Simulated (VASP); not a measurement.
# Al3Ag (Pm-3m) in VASP: single point with PBEsol

Aim: the single point of Al3Ag with PBEsol.

Program: VASP 6.6.1. These are calculated values, not measurements. Logs are shortened: lines on timing, memory, paths and dates and some standing lists are left out, and cuts for length are marked.

**1. Starting point**

The structure is cubic, space group Pm-3m (No. 221). Conventional cell: a = 4.082 Å, b = 4.082 Å, c = 4.082 Å, α = 90.00°, β = 90.00°, γ = 90.00°. Al (site symmetry 4/mmm) is surrounded by 8 Al at 2.89 Å and 4 Ag at 2.89 Å. Ag (site symmetry m-3m) has 12 Al at 2.89 Å as nearest neighbours.

The cell comes from a database or a generator and needn't be the stable form of this composition.

**2. Single point, PBEsol**

The input, INCAR:

```
SYSTEM = Al3Ag
PREC     = Accurate       ! precision mode
ENCUT    = 520            ! plane-wave cutoff, eV
EDIFF    = 1E-6           ! SCF threshold, eV
ISMEAR   = -1             ! smearing method
SIGMA    = 0.1            ! smearing width, eV
LREAL    = .FALSE.        ! projectors in reciprocal space
LASPH    = .TRUE.         ! aspherical terms in the spheres
NELM     = 80             ! most SCF steps
ALGO     = Normal         ! electronic algorithm
ISIF     = 2              ! what is computed and relaxed
LWAVE    = .FALSE.        ! write WAVECAR
LCHARG   = .TRUE.         ! write CHGCAR
GGA      = PS             ! functional
LELF     = .TRUE.         ! ELF
LVHAR    = .TRUE.       
NBANDS   = 18             ! bands
```

The input, KPOINTS:

```
regular mesh
0
G
  6 6 6
  0 0 0
```

The input, POSCAR:

```
Al3Ag
1.0
    4.0815000000      0.0000000000      0.0000000000
    0.0000000000      4.0815000000      0.0000000000
    0.0000000000      0.0000000000      4.0815000000
Al Ag
3 1
Direct
    0.0000000000      0.5000000000      0.5000000000
    0.5000000000      0.0000000000      0.5000000000
    0.5000000000      0.5000000000      0.0000000000
    0.0000000000      0.0000000000      0.0000000000
```

Potentials or basis: VASP PAW PBE potentials, release 64 (Al, Ag).

The run is started by

```console
> cat potpaw_PBE.64/Al/POTCAR potpaw_PBE.64/Ag/POTCAR > POTCAR
> mpirun -np 1 vasp_std > vasp.out
```

OUTCAR:

```text
SYSTEM = Al3Ag
   PREC = Accurate
   ENCUT = 520
   EDIFF = 1E-6
   ISMEAR = -1
   LREAL = .FALSE.
   LASPH = .TRUE.
   NELM = 80
   ISIF = 2
   GGA = PS

 ion  position               nearest neighbor table
   1  0.000  0.500  0.500-   2 2.89   3 2.89   4 2.89   3 2.89   4 2.89   2 2.89   4 2.89   4 2.89
                             2 2.89   3 2.89   3 2.89   2 2.89
   2  0.500  0.000  0.500-   1 2.89   3 2.89   4 2.89   3 2.89   4 2.89   1 2.89   3 2.89   3 2.89
                             1 2.89   4 2.89   4 2.89   1 2.89
   3  0.500  0.500  0.000-   1 2.89   2 2.89   4 2.89   1 2.89   2 2.89   2 2.89   4 2.89   2 2.89
                             1 2.89   4 2.89   1 2.89   4 2.89
   4  0.000  0.000  0.000-   1 2.89   2 2.89   3 2.89   1 2.89   2 2.89   1 2.89   3 2.89   1 2.89
                             2 2.89   3 2.89   2 2.89   3 2.89

  LATTYP: Found a simple cubic cell.
 ALAT       =     4.0815000000

  Lattice vectors:

 A1 = (   4.0815000000,   0.0000000000,   0.0000000000)
 A2 = (   0.0000000000,   4.0815000000,   0.0000000000)
 A3 = (   0.0000000000,   0.0000000000,   4.0815000000)

Analysis of symmetry for initial positions (statically):
=====================================================================
 Subroutine PRICEL returns:
 Original cell was already a primitive cell.

 Routine SETGRP: Setting up the symmetry group for a
 simple cubic supercell.

 Subroutine GETGRP returns: Found 48 space group operations
 (whereof 48 operations were pure point group operations)
 out of a pool of 48 trial point group operations.

The static configuration has the point symmetry O_h .

Analysis of symmetry for dynamics (positions and initial velocities):
=====================================================================
 Subroutine PRICEL returns:
 Original cell was already a primitive cell.

 Routine SETGRP: Setting up the symmetry group for a
 simple cubic supercell.

 Subroutine GETGRP returns: Found 48 space group operations
 (whereof 48 operations were pure point group operations)
 out of a pool of 48 trial point group operations.

The dynamic configuration has the point symmetry O_h .

 Subroutine INISYM returns: Found 48 space group operations
 (whereof 48 operations are pure point group operations),
 and found     1 'primitive' translations

----------------------------------------------------------------------------------------

                                     Primitive cell

  volume of cell :      67.9922
[... 88 lines left out ...]
   EDIFF  = 0.1E-05   stopping-criterion for ELM
   LREAL  =      F    real-space projection
   EDIFFG = 0.1E-04   stopping-criterion for IOM
   NSW    =      0    number of steps for IOM
   IBRION =     -1    ionic relax: 0-MD 1-quasi-New 2-CG
   NFREE  =      0    steps in history (QN), initial steepest desc. (CG)
   ISIF   =      2    stress and relaxation
   ISYM   =      2    0-nonsym 1-usesym 2-fastsym
   POTIM  = 0.5000    time-step for ionic-motion
   TEBEG  =    0.0;   TEEND  =   0.0 temperature during run
   PSTRESS=    0.0 pullay stress
   NELECT =      20.0000    total number of electrons
   NUPDOWN=      -1.0000    fix difference up-down
   EMIN   =  10.00;   EMAX   =-10.00  energy-range for DOS
   EFERMI =   0.00;   METHOD = LEGACY
   ISMEAR =    -1;   SIGMA  =   0.10  broadening in eV -4-tet -1-fermi 0-gaus
   EFERMI_NEDOS =   21; number of points for ismear=-14 and -15
   IALGO  =     38    algorithm
   IMIX   =      4    mixing-type and parameters
     AMIX     =   0.40;   BMIX     =  1.00
     AMIX_MAG =   1.60;   BMIX_MAG =  1.00
  volume/ion in A,a.u.               =      17.00       114.71
  Fermi-wavevector in a.u.,A,eV,Ry     =   1.088759  2.057456 16.128289  1.185396
  Thomas-Fermi vector in A             =   2.224947
   LORBIT       =      0    0 simple, 1 ext, 2 COOP (PROOUT), +10 PAW based schemes
   GGA     = PS    functional components
   LHFCALC =     F    Hartree Fock is set to
   AEXX    =    0.0000 exact exchange contribution
   IVDW    =     0    specifies the selected vdW correction
   LEPSILON=     F    determine dielectric tensor
   LRPA    =     F    only Hartree local field effects (RPA)
 non-spin polarized calculation
  energy-cutoff  :      520.00
  volume of cell :       67.99
 maximum number of plane-waves:      1856
   NGX = 15   NGY = 15   NGZ = 15

 number of electron      19.9999999 magnetization

 Free energy of the ion-electron system (eV)
  ---------------------------------------------------
  ext. energy  EPLUGINS =         0.00000000
  ---------------------------------------------------
  free energy    TOTEN  =       -15.45080427 eV

  energy without entropy =      -15.39219778  energy(sigma->0) =      -15.42150102

 E-fermi :   8.2429     XC(G=0): -10.7234

 val. band max:        8.2025619314   @ k =   0.3333   0.1667   0.0000
 cond. band min:       8.2563074491   @ k =   0.1667   0.0000   0.0000
 fundamental gap:      0.0537455177
 Fermi energy:         8.2428524932

 k-point     1 :       0.0000    0.0000    0.0000
  band No.  band energies     occupation
      1      -2.4550      2.00000
      2       2.0103      2.00000
      3       2.0103      2.00000
      4       2.7082      2.00000
      5       2.7082      2.00000
      6       2.7082      2.00000
[... 397 lines left out ...]
      5       2.9873      2.00000
      6       3.5385      2.00000
[... 10 lines left out ...]
     17      19.0747      0.00000
     18      19.1227      0.00000

------------------------ aborting loop because EDIFF is reached ----------------------------------------

  FORCE on cell =-STRESS in cart. coord.  units (eV):
  Direction    XX          YY          ZZ          XY          YZ          ZX
  --------------------------------------------------------------------------------------
  -------------------------------------------------------------------------------------
  Total       -1.3093735     -1.3093735     -1.3093735      0.0000000      0.0000000     -0.0000000
  in kB      -30.8542301    -30.8542301    -30.8542301      0.0000000      0.0000000     -0.0000000
  external PRESSURE =     -30.8542301 kB  Pullay stress =       0.0000000 kB

 VOLUME and BASIS-vectors are now :
 -----------------------------------------------------------------------------
  energy-cutoff  :      520.00
  volume of cell :       67.99
      direct lattice vectors                 reciprocal lattice vectors
     4.081500000  0.000000000  0.000000000     0.245007963  0.000000000  0.000000000
     0.000000000  4.081500000  0.000000000     0.000000000  0.245007963  0.000000000
     0.000000000  0.000000000  4.081500000     0.000000000  0.000000000  0.245007963

 POSITION                                       TOTAL-FORCE (eV/Angst)
 -----------------------------------------------------------------------------------
      0.00000      2.04075      2.04075         0.000000      0.000000      0.000000
      2.04075      0.00000      2.04075         0.000000      0.000000      0.000000
      2.04075      2.04075      0.00000         0.000000      0.000000      0.000000
      0.00000      0.00000      0.00000         0.000000      0.000000      0.000000
 -----------------------------------------------------------------------------------
    total drift:                                0.000000     -0.000000      0.000000

  FREE ENERGIE OF THE ION-ELECTRON SYSTEM (eV)
  ---------------------------------------------------
  free  energy   TOTEN  =       -15.4508042691 eV

  energy  without entropy=      -15.3921977798  energy(sigma->0) =      -15.42150102
```

OSZICAR:

```text
N       E                     dE             d eps       ncg     rms          rms(c)
DAV:   1     0.609022584154E+02    0.60902E+02   -0.81494E+03   728   0.940E+02
DAV:   2    -0.146052544346E+02   -0.75508E+02   -0.70828E+02   824   0.172E+02
DAV:   3    -0.166445419446E+02   -0.20393E+01   -0.20140E+01   922   0.275E+01
DAV:   4    -0.166592874733E+02   -0.14746E-01   -0.14737E-01   830   0.246E+00
DAV:   5    -0.166594549442E+02   -0.16747E-03   -0.16747E-03   916   0.290E-01    0.814E+00
DAV:   6    -0.156350290726E+02    0.10244E+01   -0.66205E+00   756   0.306E+01    0.723E+00
DAV:   7    -0.154841954821E+02    0.15083E+00   -0.57177E-01   782   0.944E+00    0.288E+00
DAV:   8    -0.154566470326E+02    0.27548E-01   -0.70888E-02   780   0.240E+00    0.543E-01
DAV:   9    -0.154508187952E+02    0.58282E-02   -0.14134E-02   788   0.151E+00    0.115E-01
DAV:  10    -0.154508039883E+02    0.14807E-04   -0.59460E-04   828   0.154E-01    0.631E-02
DAV:  11    -0.154508042691E+02   -0.28082E-06   -0.68545E-06   856   0.203E-02
   1 F= -.15450804E+02 E0= -.15421501E+02  d E =-.586065E-01
```

stdout:

```text
POSCAR found type information on POSCAR AlAg
 POSCAR found :  2 types and       4 ions
 scaLAPACK will be used
 -----------------------------------------------------------------------------
|                                                                             |
|                                                                             |
|     You enforced a specific xc type in the INCAR file but a different       |
|     I HOPE YOU KNOW WHAT YOU ARE DOING!                                     |
|                                                                             |
 -----------------------------------------------------------------------------

 LDA part: xc-table for (Slater+PW92), standard interpolation
 POSCAR, INCAR and KPOINTS ok, starting setup
 FFT: planning ... GRIDC
 FFT: planning ... GRID_SOFT
 FFT: planning ... GRID
 WAVECAR not read
 entering main loop
```

Wall time 20 s (1 thread of Intel Xeon Platinum 8488C (Sapphire Rapids), shared host); peak memory 0.17 GiB.

What came out:

| Item | Value |
| --- | --- |
| Free energy | -15.4508 eV |
| Pressure | -3.1 GPa |
| Band gap on the k mesh | none (metal or under the smearing width) |

Levels at points of the mesh, in eV from the Fermi level:
| k point | band 7 | band 8 | band 9 | band 10 | band 11 | band 12 | band 13 | band 14 |
| --- | --- | --- | --- | --- | --- | --- | --- | --- |
| (0.00, 0.00, 0.00) | -2.42 | -2.42 | -2.42 | -0.32 | 0.23 | 0.23 | 5.18 | 5.18 |
| (0.50, 0.00, 0.00) | -5.14 | 0.15 | 0.15 | 0.29 | 0.29 | 0.69 | 0.73 | 2.55 |
| (0.50, 0.50, 0.00) | -5.27 | -4.39 | -4.17 | 1.00 | 2.90 | 2.90 | 2.99 | 2.99 |
| (0.50, 0.50, 0.50) | -3.82 | -3.82 | -3.82 | -2.37 | -2.37 | -2.37 | -2.09 | 10.75 |

Caveat: the PAW data sets were made with another functional, which shifts forces and pressure a little.
